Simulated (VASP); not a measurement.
# Mo2WSe4S2 in VASP: single point with PBEsol

Aim: the single point of Mo2WSe4S2 with PBEsol.

All numbers are computed with VASP 6.6.1; they aren't measurements. Logs are shortened: lines on timing, memory, paths and dates and some standing lists are left out, and cuts for length are marked.

## Step 1: The cell of the first run

The cell holds a slab with vacuum, 9 atoms: a = 3.274 Å, b = 3.274 Å, c = 30.219 Å, α = 90.00°, β = 90.00°, γ = 120.00°.

## Step 2: Single point, PBEsol

Input file INCAR:

```
ALGO     = Normal         # electronic algorithm
EDIFF    = 1E-6           # SCF threshold, eV
ENCUT    = 500            # plane-wave cutoff, eV
GGA      = PS             # functional
GGA_COMPAT= F            
ISIF     = 2              # what is computed and relaxed
ISMEAR   = -1             # smearing method
LASPH    = T              # aspherical terms in the spheres
LCHARG   = F              # write CHGCAR
LREAL    = F              # projectors in reciprocal space
LWAVE    = F              # write WAVECAR
NBANDS   = 49             # bands
NELM     = 120            # most SCF steps
PREC     = Accurate       # precision mode
SIGMA    = 0.05           # smearing width, eV
```

Input file KPOINTS:

```
k-points
0
Gamma
  9 9 1
```

Input file POSCAR:

```
Mo2WSe4S2
1.0
    3.2742852593      0.0000000000      0.0000000000
   -1.6371426297      2.8356142138      0.0000000000
    0.0000000000      0.0000000000     30.2192570000
W Mo Se S
1 2 4 2
Direct
    0.0000000000      0.0000000000      0.4216780000
    0.3333333333      0.6666666667      0.6529990000
    0.0000000000      0.0000000000      0.8843650000
    0.0000000000      0.0000000000      0.7089750000
    0.3333333333      0.6666666667      0.8283820000
    0.3333333333      0.6666666667      0.9403440000
    0.0000000000      0.0000000000      0.5970520000
    0.3333333333      0.6666666667      0.3705770000
    0.3333333333      0.6666666667      0.4727870000
```

Potentials or basis: VASP PAW PBE potentials, release 64 (W_sv, Mo_sv, Se, S).

Launch:

```bash
$ cat potpaw_PBE.64/W_sv/POTCAR potpaw_PBE.64/Mo_sv/POTCAR potpaw_PBE.64/Se/POTCAR potpaw_PBE.64/S/POTCAR > POTCAR
$ mpirun -np 1 vasp_std > vasp.out
```

OUTCAR:

```text
EDIFF = 1E-6
   ENCUT = 500
   GGA = PS
   ISIF = 2
   ISMEAR = -1
   LASPH = T
   LREAL = F
   NELM = 120
   PREC = Accurate

 ion  position               nearest neighbor table
   1  0.000  0.000  0.422-   8 2.44   8 2.44   8 2.44   9 2.44   9 2.44   9 2.44
   2  0.333  0.667  0.653-   7 2.54   7 2.54   7 2.54   4 2.54   4 2.54   4 2.54
   3  0.000  0.000  0.884-   6 2.54   6 2.54   6 2.54   5 2.54   5 2.54   5 2.54
   4  0.000  0.000  0.709-   2 2.54   2 2.54   2 2.54
   5  0.333  0.667  0.828-   3 2.54   3 2.54   3 2.54
   6  0.333  0.667  0.940-   3 2.54   3 2.54   3 2.54
   7  0.000  0.000  0.597-   2 2.54   2 2.54   2 2.54
   8  0.333  0.667  0.371-   1 2.44   1 2.44   1 2.44
   9  0.333  0.667  0.473-   1 2.44   1 2.44   1 2.44

  LATTYP: Found a hexagonal cell.
 ALAT       =     3.2742852593
 C/A-ratio  =     9.2292682546

  Lattice vectors:

 A1 = (   3.2742852593,   0.0000000000,   0.0000000000)
 A2 = (  -1.6371426297,   2.8356142138,   0.0000000000)
 A3 = (   0.0000000000,   0.0000000000,  30.2192570000)

Analysis of symmetry for initial positions (statically):
=====================================================================
 Subroutine PRICEL returns:
 Original cell was already a primitive cell.

 Routine SETGRP: Setting up the symmetry group for a
 hexagonal supercell.

 Subroutine GETGRP returns: Found  6 space group operations
 (whereof  6 operations were pure point group operations)
 out of a pool of 24 trial point group operations.

The static configuration has the point symmetry C_3v.

Analysis of symmetry for dynamics (positions and initial velocities):
=====================================================================
 Subroutine PRICEL returns:
 Original cell was already a primitive cell.

 Routine SETGRP: Setting up the symmetry group for a
 hexagonal supercell.

 Subroutine GETGRP returns: Found  6 space group operations
 (whereof  6 operations were pure point group operations)
 out of a pool of 24 trial point group operations.

The dynamic configuration has the point symmetry C_3v.

 Subroutine INISYM returns: Found  6 space group operations
 (whereof  6 operations are pure point group operations),
 and found     1 'primitive' translations

----------------------------------------------------------------------------------------

                                     Primitive cell

  volume of cell :     280.5740

  direct lattice vectors                    reciprocal lattice vectors
     3.274285259  0.000000000  0.000000000     0.305410165  0.176328641  0.000000000
    -1.637142630  2.835614214  0.000000000     0.000000000  0.352657281  0.000000000
     0.000000000  0.000000000 30.219257000     0.000000000  0.000000000  0.033091482

  length of vectors
     3.274285259  3.274285259 30.219257000     0.352657281  0.352657281  0.033091482

  position of ions in fractional coordinates (direct lattice)
     0.000000000  0.000000000  0.421678000
     0.333333333  0.666666667  0.652999000
     0.000000000  0.000000000  0.884365000
     0.000000000  0.000000000  0.708975000
     0.333333333  0.666666667  0.828382000
     0.333333333  0.666666667  0.940344000
     0.000000000  0.000000000  0.597052000
     0.333333333  0.666666667  0.370577000
     0.333333333  0.666666667  0.472787000

  ion indices of the primitive-cell ions
   primitive index   ion index
                 1           1
                 2           2
                 3           3
                 4           4
                 5           5
                 6           6
                 7           7
                 8           8
                 9           9

----------------------------------------------------------------------------------------

 KPOINTS: k-points

Automatic generation of k-mesh.
 Grid dimensions read from file:
 generate k-points for:    9    9    1

 Generating k-lattice:

  Cartesian coordinates                     Fractional coordinates (reciprocal lattice)
     0.033934463  0.019592071  0.000000000     0.111111111  0.000000000  0.000000000
     0.000000000  0.039184142  0.000000000     0.000000000  0.111111111  0.000000000
     0.000000000  0.000000000  0.033091482     0.000000000  0.000000000  1.000000000

  Length of vectors
     0.039184142  0.039184142  0.033091482

  Shift w.r.t. Gamma in fractional coordinates (k-lattice)
     0.000000000  0.000000000  0.000000000

 Subroutine IBZKPT returns following result:
 ===========================================

 Found     12 irreducible k-points:

 Following reciprocal coordinates:
            Coordinates               Weight
  0.000000  0.000000  0.000000      1.000000
  0.111111 -0.000000  0.000000      6.000000
  0.222222  0.000000  0.000000      6.000000
  0.333333  0.000000  0.000000      6.000000
  0.444444  0.000000  0.000000      6.000000
  0.111111  0.111111  0.000000      6.000000
  0.222222  0.111111  0.000000     12.000000
  0.333333  0.111111  0.000000     12.000000
  0.444444  0.111111  0.000000      6.000000
  0.222222  0.222222  0.000000      6.000000
  0.333333  0.222222  0.000000     12.000000
  0.333333  0.333333  0.000000      2.000000
   k-points           NKPTS =     12   k-points in BZ     NKDIM =     12   number of bands    NBANDS=     49
   number of dos      NEDOS =    301   number of ions     NIONS =      9
   total plane-waves  NPLWV = 129024
   dimension x,y,z NGX =    24 NGY =   24 NGZ =  224
   dimension x,y,z NGXF=    48 NGYF=   48 NGZF=  448
   ions per type =               1   2   4   2
   NGX,Y,Z   is equivalent  to a cutoff of  12.19, 12.19, 12.32 a.u.
   NGXF,Y,Z  is equivalent  to a cutoff of  24.37, 24.37, 24.65 a.u.
 SYSTEM =  unknown system
   PREC   = accura    normal or accurate (medium, high low for compatibility)
   ISTART =      0    job   : 0-new  1-cont  2-samecut
   ICHARG =      2    charge: 1-file 2-atom 10-const
   ISPIN  =      1    spin polarized calculation?
   LNONCOLLINEAR =      F non collinear calculations
   LSORBIT =      F    spin-orbit coupling
   LASPH  =      T    aspherical Exc in radial PAW
   ENCUT  =  500.0 eV  36.75 Ry    6.06 a.u.   5.97  5.97 55.10*2*pi/ulx,y,z
   NELM   =    120;   NELMIN=  2; NELMDL= -5     # of ELM steps
   EDIFF  = 0.1E-05   stopping-criterion for ELM
   LREAL  =      F    real-space projection
   EDIFFG = 0.1E-04   stopping-criterion for IOM
   NSW    =      0    number of steps for IOM
   IBRION =     -1    ionic relax: 0-MD 1-quasi-New 2-CG
   NFREE  =      0    steps in history (QN), initial steepest desc. (CG)
   ISIF   =      2    stress and relaxation
   ISYM   =      2    0-nonsym 1-usesym 2-fastsym
   POTIM  = 0.5000    time-step for ionic-motion
   TEBEG  =    0.0;   TEEND  =   0.0 temperature during run
   PSTRESS=    0.0 pullay stress
   NELECT =      78.0000    total number of electrons
   NUPDOWN=      -1.0000    fix difference up-down
   EMIN   =  10.00;   EMAX   =-10.00  energy-range for DOS
   EFERMI =   0.00;   METHOD = LEGACY
   ISMEAR =    -1;   SIGMA  =   0.05  broadening in eV -4-tet -1-fermi 0-gaus
   EFERMI_NEDOS =   21; number of points for ismear=-14 and -15
   IALGO  =     38    algorithm
   IMIX   =      4    mixing-type and parameters
     AMIX     =   0.40;   BMIX     =  1.00
     AMIX_MAG =   1.60;   BMIX_MAG =  1.00
  volume/ion in A,a.u.               =      31.17       210.38
  Fermi-wavevector in a.u.,A,eV,Ry     =   1.068457  2.019092 15.532428  1.141601
  Thomas-Fermi vector in A             =   2.204106
   LORBIT       =      0    0 simple, 1 ext, 2 COOP (PROOUT), +10 PAW based schemes
   GGA     = PS    functional components
   LHFCALC =     F    Hartree Fock is set to
   AEXX    =    0.0000 exact exchange contribution
   IVDW    =     0    specifies the selected vdW correction
   LEPSILON=     F    determine dielectric tensor
   LRPA    =     F    only Hartree local field effects (RPA)
 non-spin polarized calculation
  energy-cutoff  :      500.00
  volume of cell :      280.57
 maximum number of plane-waves:      7200
 NGX is ok and might be reduce to    24
   NGX = 11   NGY = 11   NGZ =111

 number of electron      77.9999998 magnetization

 Free energy of the ion-electron system (eV)
  ---------------------------------------------------
  ext. energy  EPLUGINS =         0.00000000
  ---------------------------------------------------
  free energy    TOTEN  =       -68.29897760 eV

  energy without entropy =      -68.29897144  energy(sigma->0) =      -68.29897452

 E-fermi :   2.4272     XC(G=0):  -7.3082

 val. band max:        1.9528775500   @ k =   0.3333   0.3333   0.0000
 cond. band min:       2.8797445750   @ k =   0.3333   0.3333   0.0000
 fundamental gap:      0.9268670250
 Fermi energy:         2.4272026730

 k-point     1 :       0.0000    0.0000    0.0000
  band No.  band energies     occupation
      1     -72.6477      2.00000
      2     -58.7979      2.00000
      3     -58.7957      2.00000
      4     -36.8233      2.00000
      5     -36.7541      2.00000
      6     -36.7541      2.00000
[... 41 lines left out ...]
     48       5.0565      0.00000
     49       5.0788      0.00000

 k-point     2 :       0.1111   -0.0000    0.0000
  band No.  band energies     occupation
      1     -72.6465      2.00000
      2     -58.7949      2.00000
      3     -58.7927      2.00000
      4     -36.8181      2.00000
      5     -36.7835      2.00000
      6     -36.7611      2.00000
[... 41 lines left out ...]
     48       4.7959      0.00000
     49       4.8445      0.00000

 k-point     3 :       0.2222    0.0000    0.0000
  band No.  band energies     occupation
      1     -72.6432      2.00000
      2     -58.7873      2.00000
      3     -58.7850      2.00000
      4     -36.8572      2.00000
      5     -36.8050      2.00000
      6     -36.7785      2.00000
[... 457 lines left out ...]
     48       5.0367      0.00000
     49       5.9513      0.00000

 k-point    12 :       0.3333    0.3333    0.0000
  band No.  band energies     occupation
      1     -72.6354      2.00000
      2     -58.7688      2.00000
      3     -58.7666      2.00000
      4     -36.9396      2.00000
      5     -36.9129      2.00000
      6     -36.7733      2.00000
[... 41 lines left out ...]
     48       5.2611      0.00000
     49       6.3458      0.00000

------------------------ aborting loop because EDIFF is reached ----------------------------------------

  FORCE on cell =-STRESS in cart. coord.  units (eV):
  Direction    XX          YY          ZZ          XY          YZ          ZX
  --------------------------------------------------------------------------------------
  -------------------------------------------------------------------------------------
  Total       -5.4556117     -5.4556117     -4.5919541      0.0000000      0.0000000     -0.0000000
  in kB      -31.1534821    -31.1534821    -26.2216902      0.0000000      0.0000000     -0.0000000
  external PRESSURE =     -29.5095515 kB  Pullay stress =       0.0000000 kB

 VOLUME and BASIS-vectors are now :
 -----------------------------------------------------------------------------
  energy-cutoff  :      500.00
  volume of cell :      280.57
      direct lattice vectors                 reciprocal lattice vectors
     3.274285259  0.000000000  0.000000000     0.305410165  0.176328641  0.000000000
    -1.637142630  2.835614214  0.000000000     0.000000000  0.352657281  0.000000000
     0.000000000  0.000000000 30.219257000     0.000000000  0.000000000  0.033091482

 POSITION                                       TOTAL-FORCE (eV/Angst)
 -----------------------------------------------------------------------------------
      0.00000      0.00000     12.74280         0.000000     -0.000000     -0.001896
     -0.00000      1.89041     19.73314        -0.000000      0.000000      0.002067
      0.00000      0.00000     26.72485        -0.000000      0.000000      0.011631
      0.00000      0.00000     21.42470         0.000000     -0.000000     -0.403575
     -0.00000      1.89041     25.03309        -0.000000     -0.000000      0.407813
     -0.00000      1.89041     28.41650         0.000000      0.000000     -0.461466
      0.00000      0.00000     18.04247         0.000000      0.000000      0.412993
     -0.00000      1.89041     11.19856         0.000000      0.000000      0.401264
     -0.00000      1.89041     14.28727         0.000000      0.000000     -0.368831
 -----------------------------------------------------------------------------------
    total drift:                                0.000000     -0.000000     -0.000396

  FREE ENERGIE OF THE ION-ELECTRON SYSTEM (eV)
  ---------------------------------------------------
  free  energy   TOTEN  =       -68.2989775960 eV

  energy  without entropy=      -68.2989714366  energy(sigma->0) =      -68.29897452
```

Run time: 3.8 min. Hardware: 1 thread of Intel Xeon (Emerald Rapids), shared host; peak memory 0.45 GiB.

What came out:

| Property | Result |
| --- | --- |
| Free energy | -68.2990 eV |
| Largest force | 0.461 eV/Å |
| Band gap on the k mesh | 0.93 eV |

Forces in eV/Å, atoms in the order of the input:
```
W    0.000  0.000 -0.002
Mo   0.000  0.000  0.002
Mo   0.000  0.000  0.012
Se   0.000  0.000 -0.404
Se   0.000  0.000  0.408
Se   0.000  0.000 -0.461
Se   0.000  0.000  0.413
S    0.000  0.000  0.401
S    0.000  0.000 -0.369
```

Caveat: there is no dipole correction, which matters where the two faces differ; the PAW data sets were made with another functional, which shifts forces and pressure a little; spin-orbit coupling is left out, which moves the levels of the heavy elements.
